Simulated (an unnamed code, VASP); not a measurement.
**Na35Br12O12 (V_Na hop (4.5 A)) in two plane-wave programs**

Aim: how closely do two programs agree when they are given the same cell, functional and k mesh? The unnamed-code run is a path of several images between two structures; VASP solves one of them, and the two are compared there.

Calculated with the unnamed code; plane waves, with VASP 6.6.1 beside it; PBEsol.

## 1. Set-up

The cell holds 59 atoms: 35 Na, 12 Br and 12 O. Cell: a = 10.156 Å, b = 12.847 Å, c = 9.084 Å, α = 90.0°, β = 90.0°, γ = 108.4°. It derives from Na3BrO (Na3BrO (Pm-3m)). Nearest the centre at fractional (0.333, 0.583, 0.250): O55 at 0.08 Å, Na34 at 2.23 Å, Na19 at 2.24 Å, Na25 at 2.25 Å, Na4 at 2.26 Å, Na22 at 2.26 Å, Br46 at 3.95 Å, Br40 at 3.95 Å.

## 2. The unnamed code: path of images, PBEsol

The unnamed code runs on its default PAW (the set named soft_2) files.

With cell and atoms fixed, the geometry can't cause a difference; cores, projectors, grids and the points listed under the comparison can.

Contents of input.yaml:

```yaml
crystal:
  lattice:
    - [9.08406471, 4.54203236, 0.0]
    - [-9.08406471, 9.08406471, 0.0]
    - [0.0, 0.0, 9.08406471]
  atoms:
    - { symbol: Na, position: [0.16441588, 0.16143547, 0.25045279] }
    - { symbol: Na, position: [0.50023056, -4.057e-05, 0.25019716] }
    - { symbol: Na, position: [0.84808355, 0.33837768, 0.25026773] }
    - { symbol: Na, position: [0.18685881, 0.41206877, 0.25016306] }
    - { symbol: Na, position: [0.49516309, 0.25565152, 0.25010806] }
    - { symbol: Na, position: [0.83133489, 0.085318, 0.25026992] }
    - { symbol: Na, position: [0.00216485, 0.25090255, -0.00053178] }
    - { symbol: Na, position: [0.33494874, 0.08354815, 0.00019834] }
    - { symbol: Na, position: [0.65857085, 0.42041113, 0.0030193] }
    - { symbol: Br, position: [0.00037523, 7.919e-05, 0.00091285] }
    - { symbol: Br, position: [0.33147326, 0.32945079, -0.00490376] }
    - { symbol: Br, position: [0.6678174, 0.16646704, 0.00019734] }
    - { symbol: O, position: [0.00526779, 0.24991658, 0.25022868] }
    - { symbol: O, position: [0.33405218, 0.08329925, 0.25022394] }
    - { symbol: O, position: [0.67963325, 0.41059545, 0.25014957] }
    - { symbol: Na, position: [0.16773032, 0.1674411, 0.75024363] }
    - { symbol: Na, position: [0.50026014, -2.177e-05, 0.75027672] }
    - { symbol: Na, position: [0.83248825, 0.33434752, 0.75032129] }
    - { symbol: Na, position: [0.16601126, 0.41718006, 0.75046954] }
    - { symbol: Na, position: [0.50037149, 0.24967939, 0.75022808] }
    - { symbol: Na, position: [0.83267751, 0.08415047, 0.75023675] }
    - { symbol: Na, position: [0.00217248, 0.25108801, 0.50109713] }
    - { symbol: Na, position: [0.33509625, 0.0833888, 0.50025206] }
    - { symbol: Na, position: [0.65823266, 0.42050438, 0.49723035] }
    - { symbol: Br, position: [0.00033073, 6.32e-05, 0.49964612] }
    - { symbol: Br, position: [0.33111452, 0.32927168, 0.50552298] }
    - { symbol: Br, position: [0.66776347, 0.16611635, 0.50071055] }
    - { symbol: O, position: [-0.00056836, 0.25007853, 0.75031026] }
    - { symbol: O, position: [0.33367514, 0.0826843, 0.7502743] }
    - { symbol: O, position: [0.66527664, 0.41716551, 0.75007208] }
    - { symbol: Na, position: [0.15241998, 0.66167439, 0.25035669] }
    - { symbol: Na, position: [0.83610341, 0.83860893, 0.24989452] }
    - { symbol: Na, position: [0.16913769, 0.91470562, 0.25015282] }
    - { symbol: Na, position: [0.50540233, 0.74424148, 0.2502765] }
    - { symbol: Na, position: [0.81355328, 0.58799023, 0.25022745] }
    - { symbol: Na, position: [-0.0016183, 0.74893076, -0.00070163] }
    - { symbol: Na, position: [0.34207856, 0.57952862, 0.00320915] }
    - { symbol: Na, position: [0.66544512, 0.91657171, 0.0001758] }
    - { symbol: Br, position: [0.00010811, 0.49992948, -0.00170103] }
    - { symbol: Br, position: [0.33276384, 0.83376042, -0.0001619] }
    - { symbol: Br, position: [0.66932382, 0.67060496, -0.00500178] }
    - { symbol: O, position: [-0.00476526, 0.75015761, 0.25014556] }
    - { symbol: O, position: [0.32076873, 0.58940567, 0.25027802] }
    - { symbol: O, position: [0.66644532, 0.91664623, 0.25016172] }
    - { symbol: Na, position: [0.16797438, 0.66569168, 0.75002015] }
    - { symbol: Na, position: [0.50016137, 0.49993857, 0.75028096] }
    - { symbol: Na, position: [0.8328101, 0.83262064, 0.75024461] }
    - { symbol: Na, position: [0.1678033, 0.9158912, 0.75020226] }
    - { symbol: Na, position: [0.50018371, 0.75028252, 0.75028915] }
    - { symbol: Na, position: [0.83439458, 0.58285578, 0.75002677] }
    - { symbol: Na, position: [-0.00178559, 0.74922911, 0.50091233] }
    - { symbol: Na, position: [0.3418742, 0.57958132, 0.49738532] }
    - { symbol: Na, position: [0.6655689, 0.91643729, 0.50022032] }
    - { symbol: Br, position: [0.00020749, 0.49995817, 0.50230307] }
    - { symbol: Br, position: [0.33269621, 0.83357512, 0.50041504] }
    - { symbol: Br, position: [0.66906581, 0.6705079, 0.50528417] }
    - { symbol: O, position: [0.00103784, 0.74998769, 0.75007769] }
    - { symbol: O, position: [0.33514967, 0.58280049, 0.75030148] }
    - { symbol: O, position: [0.66688854, 0.91731543, 0.75018959] }
basis:
  ecutwfc: 420
  xc_grid: 2
hamiltonian:
  xc: pbesol
kpoints:
  mp_grid: { grid: [1, 1, 1], shift: [0.25, 0.25, 0.25] }
magnetization:
  spin_polarized: true
  initial_magnetization: 1
  spin_locking: { lock_magnetization: hard }
scf:
  occupations: { method: fixed }
  max_iter: 100
output:
  forces: true
neb:
  images: 5
  f_tol: 0.04
  climbing: true
  initial_path: idpp
  max_iterations: 45
  order_check: true
  final_atoms:
    - { symbol: Na, position: [0.166768, 0.16716265, 0.25025295] }
    - { symbol: Na, position: [0.50248465, 0.00571087, 0.25014982] }
    - { symbol: Na, position: [0.83058869, 0.32803388, 0.2503791] }
    - { symbol: Na, position: [0.16189176, 0.42266939, 0.25024788] }
    - { symbol: Na, position: [0.4976611, 0.25259796, 0.25032166] }
    - { symbol: Na, position: [0.83585031, 0.08136177, 0.25020217] }
    - { symbol: Na, position: [0.00134304, 0.25042336, 0.00026795] }
    - { symbol: Na, position: [0.33194277, 0.08379076, 0.00020913] }
    - { symbol: Na, position: [0.66839422, 0.41783768, -0.00047098] }
    - { symbol: Br, position: [-0.00078988, 0.00070759, -0.00019601] }
    - { symbol: Br, position: [0.33412745, 0.33346969, 4.857e-05] }
    - { symbol: Br, position: [0.66666462, 0.16700069, 0.00099755] }
    - { symbol: O, position: [0.00046297, 0.25033453, 0.2502715] }
    - { symbol: O, position: [0.33285723, 0.08377403, 0.25023291] }
    - { symbol: O, position: [0.67207651, 0.41712833, 0.25025344] }
    - { symbol: Na, position: [0.16659637, 0.16698537, 0.75022919] }
    - { symbol: Na, position: [0.49926885, -0.00020045, 0.75012951] }
    - { symbol: Na, position: [0.83396372, 0.33423438, 0.75035566] }
    - { symbol: Na, position: [0.16696763, 0.41667447, 0.75021709] }
    - { symbol: Na, position: [0.49905221, 0.25111744, 0.75023499] }
    - { symbol: Na, position: [0.83419734, 0.08302246, 0.75024398] }
    - { symbol: Na, position: [0.00134674, 0.25027731, 0.50029547] }
    - { symbol: Na, position: [0.33192699, 0.08358949, 0.50023829] }
    - { symbol: Na, position: [0.66855537, 0.41790206, 0.50105932] }
    - { symbol: Br, position: [-0.00084809, 0.00063786, 0.50046083] }
    - { symbol: Br, position: [0.33407682, 0.33341464, 0.50070825] }
    - { symbol: Br, position: [0.66668845, 0.16716868, 0.49950945] }
    - { symbol: O, position: [4.465e-05, 0.24976929, 0.7503143] }
    - { symbol: O, position: [0.33324005, 0.08429179, 0.75019703] }
    - { symbol: O, position: [0.66592093, 0.41704379, 0.75030077] }
    - { symbol: Na, position: [0.51479072, 0.50592147, 0.2503712] }
    - { symbol: Na, position: [0.81840151, 0.82795766, 0.25009204] }
    - { symbol: Na, position: [0.17127224, 0.91151629, 0.25030279] }
    - { symbol: Na, position: [0.47933571, 0.75517615, 0.25024663] }
    - { symbol: Na, position: [0.85416757, 0.57878609, 0.2502738] }
    - { symbol: Na, position: [0.00873685, 0.74675573, 0.00330322] }
    - { symbol: Na, position: [0.32507195, 0.587304, 0.0031105] }
    - { symbol: Na, position: [0.66470809, 0.91620713, -0.00057415] }
    - { symbol: Br, position: [-0.00236506, 0.4966141, -0.00440676] }
    - { symbol: Br, position: [0.33589611, 0.837461, -0.0046175] }
    - { symbol: Br, position: [0.66670513, 0.66689797, -0.00240057] }
    - { symbol: O, position: [-0.01270195, 0.75626222, 0.25032602] }
    - { symbol: O, position: [0.34595351, 0.57773652, 0.2501606] }
    - { symbol: O, position: [0.66132318, 0.91693573, 0.25024401] }
    - { symbol: Na, position: [0.16668783, 0.66708224, 0.7502574] }
    - { symbol: Na, position: [0.49869975, 0.50113618, 0.75015635] }
    - { symbol: Na, position: [0.83462835, 0.83299449, 0.7503027] }
    - { symbol: Na, position: [0.16647169, 0.91731753, 0.75027197] }
    - { symbol: Na, position: [0.50050969, 0.75001137, 0.75007772] }
    - { symbol: Na, position: [0.83260445, 0.58417655, 0.75040237] }
    - { symbol: Na, position: [0.008409, 0.74688882, 0.4973994] }
    - { symbol: Na, position: [0.32474439, 0.58745941, 0.49720252] }
    - { symbol: Na, position: [0.66481462, 0.91622357, 0.50099072] }
    - { symbol: Br, position: [-0.00263641, 0.49663392, 0.50500639] }
    - { symbol: Br, position: [0.33564575, 0.83751256, 0.5050757] }
    - { symbol: Br, position: [0.6665677, 0.66715164, 0.50290152] }
    - { symbol: O, position: [0.0016087, 0.74986056, 0.75041288] }
    - { symbol: O, position: [0.33165033, 0.58421107, 0.75010757] }
    - { symbol: O, position: [0.66739988, 0.91709884, 0.75021169] }
```

Command:

```
dft run input.yaml --threads 32 --pin off --max-ram 84787MiB --backend cuda --events-out ev --progress --plain --runs-dir out --max-vram 78GiB
```

Log:

```text
Warning: neb: disabling space-group detection — the band's intermediate images generally break the endpoint symmetry, so the full k-mesh is solved, and no spatial operation symmetrises the density, ex [...]
Engine: dft, aarch64-unknown-linux-gnu
[...]
Pseudopotential: Na, paw, valence charge 9, recommended cutoff 420 eV (normal), Na.paw
Pseudopotential: Br, paw, valence charge 7, recommended cutoff 420 eV (normal), Br.paw
Pseudopotential: O, paw, valence charge 6, recommended cutoff 420 eV (normal), O.paw
Functional definition: PBEsol
[...]
Crystal: 59 atoms, lattice volume = 1124.429 Å³
Basis set: ecut = 420 eV, 22007 PW (Γ), exchange–correlation on 144×180×128 points (8 copies of the dense FFT grid, shifted against one another)
Bands: 295, of which v1, the nominal top of the filled ones, is band 236 counted from 1 (235 counted from 0)
[...]
SCF iter   2: F=—  HF=-91284.994698 eV  |F-HF|=—  |Δ(HF+E_count)|=    1.69e1  Δρ=2.59e-2 (↑2.03e-2 ↓2.59e-2)  dr2=3.10e1  dr2_m=5.66e-1  M=1.000 μB ∫|m|=1.071 μB  β_m=0.51  ethr=3.10e-3  ⟨swp⟩=2.0  Hψ [...]
[...]
SCF iter  26: F=-91272.908270 eV  HF=-91272.908270 eV  |F-HF|=6.11e-10  |Δ(HF+E_count)|=   1.25e-9  Δρ=3.10e-7 (↑1.67e-7 ↓3.10e-7)  dr2=2.72e-9  dr2_m=3.03e-10  M=1.000 μB ∫|m|=1.127 μB  ethr=1.32e-11 [...]
SCF 1 converged in 26 iterations: F = -91272.908270 eV  dr2 = 2.72e-9
[...]
SCF 12 converged in 25 iterations: F = -91271.972854 eV  dr2 = 4.09e-9
[...]
SCF 82 converged in 19 iterations: F = -91271.604946 eV  dr2 = 5.47e-9
[...]
SCF 92 converged in 5 iterations: F = -91270.585227 eV  dr2 = 1.24e-9
[...]
SCF 102 converged in 20 iterations: F = -91270.569861 eV  dr2 = 1.19e-9
[...]
SCF 222 converged in 22 iterations: F = -91271.172155 eV  dr2 = 1.95e-9
[...]
```

It took 2.9 min on 1 × NVIDIA GB200 (shared by up to 2 runs) with 32 threads of Arm Neoverse V2, shared host; peak memory 2.6 GiB.

## 3. VASP: single point, PBEsol, pair 1

The same cell, functional and mesh now go to VASP, with its own data sets.

Lines of VASP's logs that name or quote its potential files are left out.

Contents of INCAR:

```
SYSTEM = Na35Br12O12
PREC = Accurate
ENCUT = 520
EDIFF = 1E-06
NELM = 200
ISMEAR = 0
SIGMA = 0.01
LREAL = Auto
ALGO = Normal
GGA = PS
NBANDS = 248
ISPIN = 2
MAGMOM = 0 0 0 -0 -0 -0 -0 -0 -0 0 0 -0 -0 0 -0 -0 -0 -0 -0 0 -0 -0 -0 -0 -0 -0 0 -0 0 0 -0 -0 -0 -0 -0 0 0 0 0 0 0 0 0 0 0 0 0 0.02 0.01 0.22 0.01 0.02 0.01 0.22 0.34 0.02 0.01 0 0.01
LORBIT = 11
LWAVE = .FALSE.
LCHARG = .FALSE.
ISIF = 2
ISYM = 0
NUPDOWN = 1
LASPH = .TRUE.
GGA_COMPAT = .FALSE.
NCORE = 2
```

Contents of POSCAR:

```
Na35Br12O12
1.0
    9.0840647145      4.5420323573      0.0000000000
   -9.0840647145      9.0840647145      0.0000000000
    0.0000000000      0.0000000000      9.0840647145
Na Br O
35 12 12
Direct
    0.1633203542      0.1633843123      0.2531906225
    0.5021247070      0.0030089320      0.2531906225
    0.8352354999      0.3292945864      0.2540712855
    0.1670324223      0.4180213872      0.2621073357
    0.4906026990      0.2579975749      0.2529704568
    0.8321531793      0.0832593511      0.2537410369
    0.9987523940      0.2498514418      0.0034235775
    0.3329640157      0.0841767084      0.0016512432
    0.6618182707      0.4180947758      0.0020475416
    0.1647573761      0.1666287850      0.7507652372
    0.5005835467      0.0019081032      0.7496644084
    0.8298781331      0.3340648445      0.7492240769
    0.1640968788      0.4173975842      0.7584710387
    0.4976480033      0.2509522706      0.7494442426
    0.8318596250      0.0838464598      0.7559391325
    0.9988257826      0.2494844989      0.5052804162
    0.3328906272      0.0844335685      0.5015375983
    0.6569746240      0.4238190855      0.4960334544
    0.1921313188      0.6639465397      0.1438783233
    0.8376573233      0.8373270746      0.2557225287
    0.1742245037      0.9126604584      0.2528603739
    0.5100506743      0.7430961299      0.2582544350
    0.8315660706      0.5843199236      0.2475763957
    0.9910465925      0.7567831013      0.9953655108
    0.3841892489      0.5462312473      0.0184939237
    0.6668820831      0.9179811309      0.0036657599
    0.1687937483      0.6641667054      0.7532971434
    0.5009115937      0.5018506006      0.7359040485
    0.8338191002      0.8330815449      0.7440501815
    0.1675461424      0.9167702192      0.7471325022
    0.4989689978      0.7500680456      0.7622138566
    0.8336209510      0.5837328149      0.7505450714
    0.0132099455      0.7417384411      0.4938317968
    0.3325236842      0.5846134779      0.4955931228
    0.6640933168      0.9170637736      0.5042896703
    0.9978056813      0.0004917035      0.0027410637
    0.3267259859      0.3152773665      0.9968186048
    0.6670288603      0.1673626709      0.0030272792
    0.9991729106      0.0001174217      0.5013174326
    0.3271663174      0.3346519532      0.5081425711
    0.6660748087      0.1669590337      0.5026384271
    0.9872303860      0.4926208851      0.9952884528
    0.3411835374      0.8532890922      0.9925253725
    0.6779564208      0.6725733680      0.9977983424
    0.0010274402      0.4973911432      0.5091333170
    0.3380278282      0.8321898736      0.5070417423
    0.6670508769      0.6702102555      0.5082526540
    0.0009540516      0.2496312761      0.2542914513
    0.3331841815      0.0842867913      0.2537410369
    0.6775968167      0.4118567460      0.2503284676
    0.9972112337      0.2496312761      0.7541778064
    0.3323769071      0.0840299312      0.7494442426
    0.6629190995      0.4179846929      0.7493341598
    0.0024218233      0.7499946570      0.2420722517
    0.3287074777      0.5856409182      0.2448243237
    0.6665151402      0.9161831106      0.2539612027
    0.0030823206      0.7496644084      0.7476829166
    0.3359729478      0.5812376030      0.7698095753
    0.6671022489      0.9175407994      0.7537374749
```

Contents of KPOINTS:

```
Points of the shifted mesh
1
Reciprocal
 0.2500000000  0.2500000000  0.2500000000 1
```

The projector-augmented-wave data sets are Na_pv, Br and O (PBE family, release 64).

Command:

```
mpirun -np 8 vasp_std
```

Log:

```text
[banner, memory and clock lines left out]
running    8 mpi-ranks, on    1 nodes
[...]
|                                                                             |
|               ----> ADVICE to this user running VASP <----                  |
|                                                                             |
|     You enforced a specific xc type in the INCAR file but a different       |
|     [... a line on the potential file left out ...]
|     I HOPE YOU KNOW WHAT YOU ARE DOING!                                     |
|                                                                             |

 LDA part: xc-table for (Slater+PW92), standard interpolation
 POSCAR, INCAR and KPOINTS ok, starting setup
[...]
entering main loop
       N       E                     dE             d eps       ncg     rms          rms(c)
DAV:   1     0.522077441757E+04    0.52208E+04   -0.18892E+05   992   0.183E+03
DAV:   2     0.753099236579E+03   -0.44677E+04   -0.43069E+04  1000   0.517E+02
DAV:   3    -0.168432658792E+03   -0.92153E+03   -0.89219E+03  1152   0.225E+02
DAV:   4    -0.262022887185E+03   -0.93590E+02   -0.92229E+02  1160   0.636E+01
[...]
DAV:  23    -0.213368279217E+03   -0.20525E-05   -0.15148E-05   840   0.166E-02    0.154E-02
DAV:  24    -0.213368284373E+03   -0.51567E-05   -0.38408E-06   816   0.842E-03    0.109E-02
DAV:  25    -0.213368285113E+03   -0.73959E-06   -0.14496E-06   776   0.475E-03
   1 F= -.21336829E+03 E0= -.21336828E+03  d E =-.230561E-05  mag=     1.0000
```

Parts of OUTCAR (step 3):

```text
  FREE ENERGIE OF THE ION-ELECTRON SYSTEM (eV)
  ---------------------------------------------------
  free  energy   TOTEN  =      -213.3682851130 eV

  energy  without entropy=     -213.3682828074  energy(sigma->0) =     -213.36828396

 magnetization (x)
# of ion       s       p       d       tot
------------------------------------------
    1       -0.000   0.001   0.000   0.001
    2       -0.000   0.001   0.000   0.000
    3       -0.001   0.006   0.000   0.005
    4       -0.001  -0.000   0.000  -0.001
    5       -0.001  -0.000   0.000  -0.001
    6       -0.000  -0.000   0.000  -0.000
    7       -0.000  -0.000   0.000  -0.000
    8       -0.000  -0.000   0.000  -0.000
    9       -0.001  -0.000   0.000  -0.001
   10       -0.001   0.001   0.000   0.000
   11       -0.000   0.001   0.000   0.000
   12       -0.000   0.001   0.000   0.000
   13       -0.000  -0.000   0.000  -0.000
[...]
--------------------------------------------------
tot         -0.007   0.790  -0.001   0.782

[... 2 further parts left out ...]
[key lines of the parts left out:]
E-fermi :   0.7818
```

The run ends at a pressure of 0.15 GPa, with forces up to 0.83 eV/Å.

## 4. Side by side

Known differences besides the potentials themselves: VASP starts from the moments at which the unnamed code ended; fixed occupations in the unnamed code, narrow Gaussian smearing in VASP; the data sets hold 471 valence electrons in the unnamed code (on its default PAW (the set named soft_2) files) and 401 in VASP; the cutoff is 420 eV in the unnamed code and 520 eV in VASP (PREC = Accurate, projectors in real space); the unnamed code makes its cores anew for this functional, VASP keeps those of its PBE data sets. Total energies have different zeros and are not compared.

Forces on 9 of the 59 atoms, those with the largest forces and the largest differences (eV/Å; atoms numbered as in POSCAR):

| atom | unnamed code x, y, z | VASP x, y, z |
| --- | --- | --- |
| Na4 | 0.091, 0.000, -0.020 | 0.092, -0.001, -0.019 |
| Na19 | -0.513, -0.118, 0.627 | -0.543, -0.117, 0.616 |
| Na25 | -0.216, 0.117, -0.090 | -0.205, 0.116, -0.103 |
| Br37 | -0.051, 0.069, 0.014 | -0.048, 0.068, 0.014 |
| Br43 | 0.071, -0.057, -0.012 | 0.073, -0.048, -0.016 |
| O50 | 0.013, 0.001, -0.009 | -0.006, 0.003, -0.013 |
| O54 | 0.117, 0.006, -0.052 | 0.127, 0.001, -0.047 |
| O55 | -0.023, 0.000, 0.037 | -0.003, 0.001, 0.052 |
| O58 | 0.046, -0.005, -0.182 | 0.038, -0.005, -0.177 |

The forces differ by 4.6 meV/Å r.m.s., which is 6.5 % of the r.m.s. force of 0.070 eV/Å (both taken over all components). Moments aren't recorded for both runs of this pair, so they may hold unlike magnetic states.

## 5. The unnamed code: path of images, PBEsol

With cell and atoms fixed, the geometry can't cause a difference; cores, projectors, grids and the points listed under the comparison can.

The unnamed-code run is a path of several images between two structures; VASP solves one of them, and the two are compared there.

This is the run of step 2 again, met here at its other cell.

(Continued in part 2 of 2.)

[Lines on the potential files, build, host, timing and source positions are cut from VASP's logs without a mark.]

[Logs are printed without paths, hosts, clocks, repeated set-up lines and the standing remarks that a program may print on its own settings, such as how far it seeks lower states.]

[Hosts, paths, dates, database ids (printed as entryN), source tags and the programs' standing remarks are cut or masked in the printed files.]

[VASP runs that did not converge can be left out without a line of their own.]
